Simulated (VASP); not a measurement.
# SiH4 on the (0 0 1) face of PtSe2

Does SiH4 stick to the (0 0 1) face of PtSe2, and does it stay whole? The molecule starts over a top site, inverted. The start is a cell from a database of measured crystal structures.

Calculated with VASP 6.6.1; PBE with TS; plane waves and PAW (Se, Pt), in the first sound run; inputs show where later runs differ.

Most raw output is cut from this account.

The database entry behind the starting cell has ideal inner coordinates that were not refined, so it need not match the best structure at ambient conditions.

### 1. The starting structure

The cell holds 12 atoms: 8 Se and 4 Pt. Its edges and angles: a = 7.448 Å, b = 7.448 Å, c = 22.517 Å, α = 90.0°, β = 90.0°, γ = 120.0°. It derives from PtSe2. the (0 0 1) slab of PtSe2, cut from the database cell. Vacuum lies along c.

Coordinates:

```
Se Pt
1.0
     7.44800    0.00000    0.00000
    -3.72400    6.45016    0.00000
     0.00000    0.00000   22.51720
Se Pt
8 4
Direct
  0.33333 0.16667 0.35484
  0.33333 0.66667 0.35484
  0.83333 0.16667 0.35484
  0.83333 0.66667 0.35484
  0.16667 0.33333 0.46724
  0.16667 0.83333 0.46724
  0.66667 0.33333 0.46724
  0.66667 0.83333 0.46724
  0.00000 0.00000 0.41104
  0.00000 0.50000 0.41104
  0.50000 0.00000 0.41104
  0.50000 0.50000 0.41104
```

### 2. Surface relaxation

The free atoms relax, while those held by selective dynamics keep their cut positions.

Input file INCAR:

```
SYSTEM = PtSe2
PREC = Normal
ENCUT = 300
EDIFF = 1E-05
NELM = 120
ISMEAR = 0
SIGMA = 0.05
LREAL = Auto
ALGO = Fast
GGA = PE
IVDW = 20
NBANDS = 56
LASPH = .TRUE.
LORBIT = 11
LWAVE = .FALSE.
LCHARG = .FALSE.
NCORE = 4
IBRION = 2
NSW = 40
ISIF = 2
EDIFFG = -0.03
POTIM = 0.4
MAXMIX = 40
IDIPOL = 3
LDIPOL = .TRUE.
DIPOL = 0.5 0.5 0.411
```

Input file POSCAR:

```
PtSe2
1.0
    7.4480012092      0.0000000000      0.0000000000
   -3.7240006046      6.4501582546      0.0000000000
    0.0000000000      0.0000000000     22.5172000000
Se Pt
8 4
Selective dynamics
Direct
    0.3333333300      0.1666666700      0.3548398600  F F F
    0.3333333300      0.6666666700      0.3548398600  F F F
    0.8333333300      0.1666666700      0.3548398600  F F F
    0.8333333300      0.6666666700      0.3548398600  F F F
    0.1666666700      0.3333333300      0.4672428200  T T T
    0.1666666700      0.8333333300      0.4672428200  T T T
    0.6666666700      0.3333333300      0.4672428200  T T T
    0.6666666700      0.8333333300      0.4672428200  T T T
    0.0000000000      0.0000000000      0.4110413400  T T T
    0.0000000000      0.5000000000      0.4110413400  T T T
    0.5000000000      0.0000000000      0.4110413400  T T T
    0.5000000000      0.5000000000      0.4110413400  T T T
```

Input file KPOINTS:

```
Automatic mesh
0
Gamma
3 3 1
0 0 0
```

PAW data sets: Se and Pt (PBE family, release 64).

On the command line:

```
$ mpirun -np 4 vasp_std
```

Wall time 93 s (4 MPI ranks of Intel Xeon Platinum 8259CL at 2.50GHz (Skylake/Cascade Lake), shared host); peak memory 0.71 GiB; 6.1 min of CPU time.

The gap is read on the k-mesh alone, so it is an upper bound where the band edges lie off the mesh. The run keeps the 6 symmetry operations of its start, so it cannot find a distortion of lower symmetry.

Step by step:

```csv
step,energy less that of the first step (eV),largest force (eV/Å)
1,0.0000,0.6159
2,-0.0491,0.3738
3,-0.0756,0.3658
4,-0.0753,0.6875
5,-0.0842,0.5262
6,-0.1172,0.2360
7,-0.1287,0.0617
8,-0.1298,0.0231
```

The atoms that moved most (Å):

```csv
atom,dx,dy,dz,length
Se8,0.000,0.000,0.107,0.107
Se7,0.000,0.000,0.107,0.107
Se6,0.000,0.000,0.107,0.107
Se5,0.000,0.000,0.107,0.107
Pt12,0.000,0.000,0.054,0.054
Pt11,0.000,0.000,0.054,0.054
Pt10,0.000,0.000,0.054,0.054
Pt9,0.000,0.000,0.054,0.054
```

Final coordinates:

```xyz
12
Lattice="7.4480 0.0000 0.0000 -3.7240 6.4502 0.0000 0.0000 0.0000 22.5172" Properties=species:S:1:pos:R:3
Se    1.8620    1.0750    7.9900
Se    0.0000    4.3001    7.9900
Se    5.5860    1.0750    7.9900
Se    3.7240    4.3001    7.9900
Se    0.0000    2.1501   10.6281
Se   -1.8620    5.3751   10.6281
Se    3.7240    2.1501   10.6281
Se    1.8620    5.3751   10.6281
Pt    0.0000    0.0000    9.3098
Pt   -1.8620    3.2251    9.3098
Pt    3.7240    0.0000    9.3098
Pt    1.8620    3.2251    9.3098
```

Numbers from this step:

- electronic cycles: 80
- electrons: 88
- free energy (TOTEN): -58.7075 eV
- Fermi energy: -2.910 eV
- metallic: no
- dipole moment: 0, 0, -5.44e-4 e·Å
- gap on the k-mesh: 1.639 eV
- least direct gap on the k-mesh: 1.708 eV

The run ended after 8 ionic steps, 0.130 eV below its first step, once the forces on the free atoms met EDIFFG = -0.03.

### 3. Potential and states of the slab

A static run writes the electrostatic potential without exchange and correlation (LVHAR), which is flat in the vacuum and gives the level to count from. The dipole correction cancels the field that unlike faces would set up across the vacuum.

Input file INCAR:

```
SYSTEM = PtSe2
PREC = Normal
ENCUT = 300
EDIFF = 1E-06
NELM = 120
ISMEAR = 0
SIGMA = 0.05
LREAL = Auto
ALGO = Fast
GGA = PE
IVDW = 20
NBANDS = 72
LASPH = .TRUE.
LORBIT = 11
LWAVE = .FALSE.
LCHARG = .TRUE.
IDIPOL = 3
LDIPOL = .TRUE.
DIPOL = 0.5 0.5 0.413
LVHAR = .TRUE.
LVACPOTAV = .TRUE.
LELF = .TRUE.
NEDOS = 1500
```

Input file POSCAR:

```
PtSe2
1.0
    7.4480012092      0.0000000000      0.0000000000
   -3.7240006046      6.4501582546      0.0000000000
    0.0000000000      0.0000000000     22.5172000000
Se Pt
8 4
Direct
    0.3333333300      0.1666666700      0.3548398600
    0.3333333300      0.6666666700      0.3548398600
    0.8333333300      0.1666666700      0.3548398600
    0.8333333300      0.6666666700      0.3548398600
    0.1666666700      0.3333333300      0.4719982328
    0.1666666700      0.8333333300      0.4719982328
    0.6666666700      0.3333333300      0.4719982328
    0.6666666700      0.8333333300      0.4719982328
    0.0000000000      0.0000000000      0.4134518144
    0.0000000000      0.5000000000      0.4134518144
    0.5000000000      0.0000000000      0.4134518144
    0.5000000000      0.5000000000      0.4134518144
```

KPOINTS is that of step 2.

On the command line:

```
$ mpirun -np 4 vasp_std
```

The job ended after 39 s (4 MPI ranks; peak memory 0.73 GiB; 2.5 min of CPU time).

Numbers from this step:

```yaml
electronic_cycles: 23
fermi_energy: -2.970 eV
dipole_moment: 0, 0, 5.60e-5 e·Å
vacuum_levels: 2.498, 2.498 eV
ionisation_potentials_of_the_upper_and_lower_face: 5.693, 5.693 eV
electron_affinities_of_the_upper_and_lower_face: 4.054, 4.054 eV
```

The density of states has structure finer than the step of the table below, so its rows give means over 1 eV, whole bins alone (the curve runs from -12.0 to 9.46 eV). Peaks (eV: height): total -4.8: 43.5, -2.2: 38.8, -1.4: 40.5, 1.7: 44.8; Se s -4.5: 0.786, -3.4: 0.962, 1.8: 1.10, 7.1: 1.12; Se p -1.4: 13.5, -0.6: 12.7, -0.1: 13.5, 1.7: 13.9; Se d 5.5: 1.85, 6.3: 1.51, 7.2: 1.53, 8.1: 1.99; Pt s -5.6: 3.27, -2.0: 2.24, 5.5: 5.71, 6.3: 3.34.

Means over bins of 0.082 eV. Density of states against energy, zero at the valence-band top; means over each step; values in states/eV/cell:

```csv
energy (eV),total,Se s,Se p,Se d,Pt s,Pt p,Pt d
-7,0,0,0,0,0,0,0
-6,3.20,0.0497,0.832,0.0205,0.601,0.0137,0.618
-5,16.3,0.221,3.71,0.129,0.570,0.257,7.59
-4,11.5,0.218,2.56,0.0800,0.358,0.351,4.98
-3,8.62,0.121,1.30,0.0683,0.107,0.175,5.32
-2,12.9,0.191,1.89,0.0841,0.583,0.356,7.67
-1,13.5,0.110,4.63,0.0450,0.0461,0.915,4.26
0,6.04,0.00598,2.96,0.0145,9.0e-4,0.341,0.886
1,0.00891,3.9e-4,0.00241,1.4e-4,0,2.0e-4,0.00294
2,12.4,0.317,3.97,0.167,0.0189,0.0698,4.11
3,3.66,6.3e-4,1.61,0.0530,9.1e-5,0.00718,1.11
4,0.0908,0.0121,4.6e-4,2.4e-5,0.00873,0,7.3e-4
5,4.51,0.168,0.343,0.240,0.699,0.110,0.0966
6,12.3,0.269,1.03,0.572,1.25,0.433,0.197
7,11.1,0.245,0.465,0.360,0.224,0.341,0.133
8,12.0,0.162,0.512,0.633,0.0673,0.707,0.182
```

Zero at the Fermi level. Table of planar average of the electrostatic potential by height:

| height (Å) | planar average of the electrostatic potential (eV) |
| --- | --- |
| 0.0 | 5.47 |
| 0.5 | 5.47 |
| 1.0 | 5.47 |
| 1.5 | 5.47 |
| 2.0 | 5.47 |
| 2.5 | 5.47 |
| 3.0 | 5.47 |
| 3.5 | 5.47 |
| 4.0 | 5.47 |
| 4.5 | 5.47 |
| 5.0 | 5.46 |
| 5.5 | 5.44 |
| 6.0 | 5.33 |
| 6.5 | 4.91 |
| 7.0 | 3.16 |
| 7.5 | -3.95 |
| 8.0 | -7.29 |
| 8.5 | -8.29 |
| 9.0 | -9.97 |
| 9.5 | -10.7 |
| 10.0 | -8.43 |
| 10.5 | -7.55 |
| 11.0 | -5.39 |
| 11.5 | 2.17 |
| 12.0 | 4.68 |
| 12.5 | 5.28 |
| 13.0 | 5.42 |
| 13.5 | 5.46 |
| 14.0 | 5.47 |
| 14.5 | 5.47 |
| 15.0 | 5.47 |
| 15.5 | 5.47 |
| 16.0 | 5.47 |
| 16.5 | 5.47 |
| 17.0 | 5.47 |
| 17.5 | 5.47 |
| 18.0 | 5.47 |
| 18.5 | 5.47 |
| 19.0 | 5.47 |
| 19.5 | 5.47 |
| 20.0 | 5.47 |
| 20.5 | 5.47 |
| 21.0 | 5.47 |
| 21.5 | 5.47 |
| 22.0 | 5.47 |

Density of states in the PAW spheres, an atom over height of the layer and energy from the Fermi level.

Values in states/eV, 22 rows by 3 columns, each cell a mean:
```
0.00 0.00 0.00
0.04 0.01 0.04
0.86 0.70 0.86
0.59 1.23 0.59
0.48 1.03 0.48
0.48 1.06 0.48
0.23 0.64 0.23
0.43 3.70 0.43
0.07 1.33 0.07
0.07 1.31 0.07
0.36 2.07 0.36
0.55 2.22 0.55
0.26 1.04 0.26
0.43 1.52 0.43
0.74 3.35 0.74
0.29 1.03 0.29
0.24 0.65 0.24
0.06 0.16 0.06
0.00 0.00 0.00
0.00 0.00 0.00
0.00 0.00 0.00
0.00 0.00 0.00
```
Columns: height of the layer (Å) from 8 to 10.6; rows upwards: energy from the Fermi level (eV) from -7.9 to 0.5.

ELF in the ca plane at fractional y = 0.000, with atoms of Pt within 0.2 Å of it. It is the smooth field of the valence electrons, not physical close to the nuclei.

Ten even steps from '0' (0.00) to '9' (0.72), each cell a mean:
```
00000000000000000001244100353100000000000000
00000000000000000012344322443210000000000000
00000000000000001245665444456543100000000000
00000000000000013578886433588886421000000000
00000000000000024799997422689998631050000000
00000000000002014689987423689997520000000000
00000000000001002356775434567764210100000000
00000000000000000123444444444321000000000000
00000000000000000001244101343100000000000000
00000000000000000001244100353100000000000000
00000000000000000001244100353100000000000000
00000000000000000012344322443210000000000000
00000000000000001245665444456543100000000000
00000000000000013578886433588886421000000000
00000000000000024799997422689998631050000000
00000000000002014689987423689997520000000000
00000000000001002356775434567764210100000000
00000000000000000123444444444321000000000000
00000000000000000001244101343100000000000000
00000000000000000001244100353100000000000000
```
Columns run along c (16.0 Å, from fractional 0.03 to 0.74 of the cell), rows up along a (7.4 Å). Atoms in or near the plane, at fractional coordinates: Pt at (0.41, 0.00), Pt at (0.41, 0.50).

Electrostatic potential energy in the ca plane at fractional y = 0.000, with atoms of Pt within 0.2 Å of it. With pseudopotentials it is smooth inside the atoms' cores, unlike the true potential.

Ten even steps from '0' (-40 eV) to '9' (3 eV), each cell a mean:
```
99999999999999999820000699999999999999999999
99999999999999999861003799999999999999999999
99999999999999999887567889999999999999999999
99999999999999998888888888999999999999999999
99999999999999988889998888999999999999999999
99999999999999988888998888999999999999999999
99999999999999998888888889999999999999999999
99999999999999999874236899999999999999999999
99999999999999999840001799999999999999999999
99999999999999999820000599999999999999999999
99999999999999999820000699999999999999999999
99999999999999999861003799999999999999999999
99999999999999999887567889999999999999999999
99999999999999998888888888999999999999999999
99999999999999988889998888999999999999999999
99999999999999988888998888999999999999999999
99999999999999998888888889999999999999999999
99999999999999999874236899999999999999999999
99999999999999999840001799999999999999999999
99999999999999999820000599999999999999999999
```
Columns run along c (16.0 Å, from fractional 0.09 to 0.80 of the cell; values clipped at the 3rd and 97th percentile), rows up along a (7.4 Å). Atoms in or near the plane, at fractional coordinates: Pt at (0.41, 0.00), Pt at (0.41, 0.50).

Valence density in the ca plane at fractional y = 0.000, with atoms of Pt within 0.2 Å of it. It is the smooth field of the valence electrons, not physical close to the nuclei.

Values in e/Å³, 11 rows by 16 columns, each cell a mean:
```
0.0 0.0 0.0 0.0 0.0 0.0 0.6 2.2 0.7 0.1 0.0 0.0 0.0 0.0 0.0 0.0
0.0 0.0 0.0 0.0 0.0 0.1 0.3 0.6 0.3 0.1 0.0 0.0 0.0 0.0 0.0 0.0
0.0 0.0 0.0 0.0 0.0 0.2 0.3 0.2 0.3 0.2 0.0 0.0 0.0 0.0 0.0 0.0
0.0 0.0 0.0 0.0 0.0 0.1 0.3 0.4 0.3 0.1 0.0 0.0 0.0 0.0 0.0 0.0
0.0 0.0 0.0 0.0 0.0 0.1 0.5 1.8 0.6 0.1 0.0 0.0 0.0 0.0 0.0 0.0
0.0 0.0 0.0 0.0 0.0 0.0 0.8 2.8 1.0 0.1 0.0 0.0 0.0 0.0 0.0 0.0
0.0 0.0 0.0 0.0 0.0 0.1 0.4 1.2 0.5 0.1 0.0 0.0 0.0 0.0 0.0 0.0
0.0 0.0 0.0 0.0 0.0 0.1 0.3 0.3 0.3 0.2 0.0 0.0 0.0 0.0 0.0 0.0
0.0 0.0 0.0 0.0 0.0 0.2 0.3 0.2 0.3 0.2 0.0 0.0 0.0 0.0 0.0 0.0
0.0 0.0 0.0 0.0 0.0 0.1 0.3 0.9 0.4 0.1 0.0 0.0 0.0 0.0 0.0 0.0
0.0 0.0 0.0 0.0 0.0 0.0 0.7 2.6 0.9 0.1 0.0 0.0 0.0 0.0 0.0 0.0
```
Columns run along c (16.0 Å, from fractional 0.09 to 0.80 of the cell), rows up along a (7.4 Å). Atoms in or near the plane, at fractional coordinates: Pt at (0.41, 0.00), Pt at (0.41, 0.50).

The map of layer states is cut here 0.5 eV above the Fermi level, so it leaves out the states above that.

The vacuum level lies 5.69 eV above the highest filled level at the upper face; both faces agree, as the slab has next to no dipole.

The program found no field-free point at its default tolerance, but its printed level agrees with the flat part of the planar average.

### 4. The free molecule

This step: PBE with TS; plane waves and PAW (H, Si) (VASP 6.6.1).

System of this step: SiH4. The cell holds 5 atoms: 4 H and 1 Si. Its edges and angles: a = 14.000 Å, b = 14.500 Å, c = 14.000 Å, α = 90.0°, β = 90.0°, γ = 90.0°. Vacuum lies along a, b and c.

The adsorption energy needs the molecule on its own, relaxed in a large box with the same cutoff and functional.

Input file INCAR:

```
SYSTEM = SiH4
PREC = Normal
ENCUT = 300
EDIFF = 1E-05
NELM = 120
ISMEAR = 0
SIGMA = 0.01
LREAL = Auto
ALGO = Fast
GGA = PE
IVDW = 20
NBANDS = 10
LORBIT = 11
LWAVE = .FALSE.
LCHARG = .FALSE.
NCORE = 4
LASPH = .TRUE.
IBRION = 2
NSW = 40
ISIF = 2
EDIFFG = -0.03
POTIM = 0.4
MAXMIX = 40
ISYM = 0
```

Input file POSCAR:

```
SiH4
1.0
   14.0000000000      0.0000000000      0.0000000000
    0.0000000000     14.5000000000      0.0000000000
    0.0000000000      0.0000000000     14.0000000000
H Si
4 1
Direct
    0.5126892700      0.4874287400      0.5709357100
    0.5831736800      0.4198391300      0.4290642900
    0.4168263200      0.4622912500      0.4290642900
    0.5380764500      0.5801608700      0.4290642900
    0.5126892700      0.4874287400      0.4652214300
```

Input file KPOINTS:

```
Automatic mesh
0
Gamma
1 1 1
0 0 0
```

The projector-augmented-wave data sets are H and Si (PBE family, release 64).

On the command line:

```
$ mpirun -np 4 vasp_gam
```

Wall time 31 s (4 MPI ranks); peak memory 0.92 GiB; 2 min of CPU time.

Relaxation path:

| step | energy less that of the first step (eV) | largest force (eV/Å) |
| --- | --- | --- |
| 1 | 0.0000 | 0.2563 |
| 2 | -0.0064 | 0.0972 |
| 3 | -0.0069 | 0.0815 |
| 4 | -0.0070 | 0.0754 |
| 5 | -0.0072 | 0.0668 |
| 6 | -0.0073 | 0.0499 |
| 7 | -0.0074 | 0.0333 |
| 8 | -0.0074 | 0.0035 |

The atoms that moved most (Å):

| atom | dx | dy | dz | length |
| --- | --- | --- | --- | --- |
| H4 | 0.004 | 0.017 | 0.001 | 0.018 |
| H2 | 0.013 | -0.012 | 0.001 | 0.018 |
| H3 | -0.017 | -0.005 | 0.001 | 0.018 |
| Si5 | 0.000 | 0.000 | -0.008 | 0.008 |
| H1 | 0.000 | 0.000 | 0.006 | 0.006 |

The relaxed structure:

```xyz
5
Lattice="14.0000 0.0000 0.0000 0.0000 14.5000 0.0000 0.0000 0.0000 14.0000" Properties=species:S:1:pos:R:3
H     7.1779    7.0677    7.9991
H     8.1770    6.0752    6.0075
H     5.8185    6.6986    6.0075
H     7.5374    8.4295    6.0075
Si    7.1777    7.0678    6.5053
```

This step gave:

| Item | Value |
| --- | --- |
| electronic cycles | 51 |
| electrons | 8 |
| free energy (TOTEN) | -18.86 eV |
| gap between the highest filled and lowest empty level | 7.902 eV |

The run ended after 8 ionic steps, 0.007 eV below its first step, once the forces on the free atoms met EDIFFG = -0.03.

Energy at zero smearing: -18.86493 eV.

### 5. The molecule on the surface

This step: PBE with TS; plane waves and PAW (Se, Pt, H, Si) (VASP 6.6.1).

System of this step: SiH4Pt4Se8. The cell holds 17 atoms: 8 Se, 4 Pt, 4 H and 1 Si. Cell: a = 7.448 Å, b = 7.448 Å, c = 22.517 Å, α = 90.0°, β = 90.0°, γ = 120.0°. It derives from PtSe2. SiH4 (inverted) over a top site of the (0 0 1) slab of PtSe2, cut from the database cell. Vacuum lies along c.

The molecule is set on the slab as cut, not on the relaxed one, and relaxes with the free layers. ISYM = 0 lifts the symmetry, but a start on a mirror plane can still stay on it.

Input file INCAR:

```
SYSTEM = SiH4Pt4Se8
PREC = Normal
ENCUT = 300
EDIFF = 1E-05
NELM = 120
ISMEAR = 0
SIGMA = 0.05
LREAL = Auto
ALGO = Fast
GGA = PE
IVDW = 20
NBANDS = 65
LASPH = .TRUE.
LORBIT = 11
LWAVE = .FALSE.
LCHARG = .FALSE.
NCORE = 4
IBRION = 2
NSW = 70
ISIF = 2
EDIFFG = -0.05
POTIM = 0.4
MAXMIX = 40
IDIPOL = 3
LDIPOL = .TRUE.
DIPOL = 0.5 0.5 0.46
ISYM = 0
```

Input file POSCAR:

```
SiH4Pt4Se8
1.0
    7.4480012092      0.0000000000      0.0000000000
   -3.7240006046      6.4501582546      0.0000000000
    0.0000000000      0.0000000000     22.5172000000
Se Pt H Si
8 4 4 1
Selective dynamics
Direct
    0.3333333300      0.1666666700      0.3548398600  F F F
    0.3333333300      0.6666666700      0.3548398600  F F F
    0.8333333300      0.1666666700      0.3548398600  F F F
    0.8333333300      0.6666666700      0.3548398600  F F F
    0.1666666700      0.3333333300      0.4672428200  T T T
    0.1666666700      0.8333333300      0.4672428200  T T T
    0.6666666700      0.3333333300      0.4672428200  T T T
    0.6666666700      0.8333333300      0.4672428200  T T T
    0.0000000000      0.0000000000      0.4110413400  T T T
    0.0000000000      0.5000000000      0.4110413400  T T T
    0.5000000000      0.0000000000      0.4110413400  T T T
    0.5000000000      0.5000000000      0.4110413400  T T T
    0.6101481400      0.9852752400      0.6451601400  T T T
    0.6666666700      0.8333333300      0.5569520200  T T T
    0.4017000300      0.9287660000      0.5569520200  T T T
    0.7620996400      1.1937377200      0.5569520200  T T T
    0.6101481400      0.9852752400      0.5794326100  T T T
```

Input file KPOINTS:

```
Automatic mesh
0
Gamma
3 3 1
0 0 0
```

PAW data sets: Se, Pt, H and Si (PBE family, release 64).

On the command line:

```
$ mpirun -np 4 vasp_std
```

The job ended after 14 min (4 MPI ranks; peak memory 0.77 GiB).

Step by step (22 of 45):

```
step  energy less that of the first step (eV)  largest force (eV/Å)
   1                                   0.0000                1.6511
   3                                  -0.2574                1.5939
   5                                  -0.3831                0.9049
   7                                  -0.5600                1.2975
   9                                  -0.7701                0.4765
  11                                  -0.9073                1.0570
  14                                  -1.0588                0.7288
  16                                  -1.0982                0.5346
  18                                  -1.1518                0.2209
  20                                  -1.1647                0.2363
  22                                  -1.1707                0.3031
  24                                  -1.1830                0.2760
  26                                  -1.1868                0.1281
  28                                  -1.1924                0.2288
  30                                  -1.1998                0.1597
  32                                  -1.2073                0.1515
  35                                  -1.2131                0.1495
  37                                  -1.2211                0.1282
  39                                  -1.2293                0.1146
  41                                  -1.2319                0.1068
  43                                  -1.2341                0.0629
  45                                  -1.2351                0.0329
```

The atoms that moved most (Å):

```
atom      dx      dy     dz  length
 H14   0.089  -0.151  1.611   1.620
 H13  -0.324   0.461  0.834   1.006
Si17   0.116   0.005  0.960   0.967
 H16   0.433  -0.208  0.757   0.897
 H15   0.263  -0.071  0.684   0.736
 Se5   0.000   0.001  0.104   0.104
 Se6  -0.003  -0.001  0.103   0.103
 Se7  -0.005   0.003  0.101   0.101
```

The relaxed structure:

```
Se Pt H Si
1.0
     7.44800    0.00000    0.00000
    -3.72400    6.45016    0.00000
     0.00000    0.00000   22.51720
Se Pt H Si
8 4 4 1
Direct
  0.33333 0.16667 0.35484
  0.33333 0.66667 0.35484
  0.83333 0.16667 0.35484
  0.83333 0.66667 0.35484
  0.16673 0.33349 0.47185
  0.16624 0.83323 0.47180
  0.66624 0.33374 0.47174
  0.66663 0.83211 0.47117
  0.99993 0.99998 0.41324
  0.99983 0.50006 0.41337
  0.50000 0.99996 0.41345
  0.49981 0.49978 0.41315
  0.60241 0.05668 0.68218
  0.66688 0.80988 0.62848
  0.43148 0.91773 0.58733
  0.80412 0.16143 0.59059
  0.62610 0.98605 0.62206
```

This step gave:

```yaml
electronic_cycles: 383
electrons: 96
free_energy_toten: -77.7691 eV
fermi_energy: -2.716 eV
dipole_moment: 0, 0, -0.003974 e·Å
gap_on_the_k_mesh: 1.654 eV
least_direct_gap_on_the_k_mesh: 1.726 eV
```

The run ended after 45 ionic steps, 1.235 eV below its first step, once the forces on the free atoms met EDIFFG = -0.05.

[end of part 1 of 3]

[Lines on the potential files, build, host, timing and source positions are cut from VASP's logs without a mark.]

[Logs are printed without paths, hosts, clocks, repeated set-up lines and the standing remarks that a program may print on its own settings, such as how far it seeks lower states.]

[Hosts, paths, dates, database ids (printed as entryN), source tags and the programs' standing remarks are cut or masked in the printed files.]

[Runs that stopped without an error message from VASP are left out.]

[In band tables of VASP the shares of atoms and orbitals are scaled to a sum of 1 inside the atoms' spheres.]
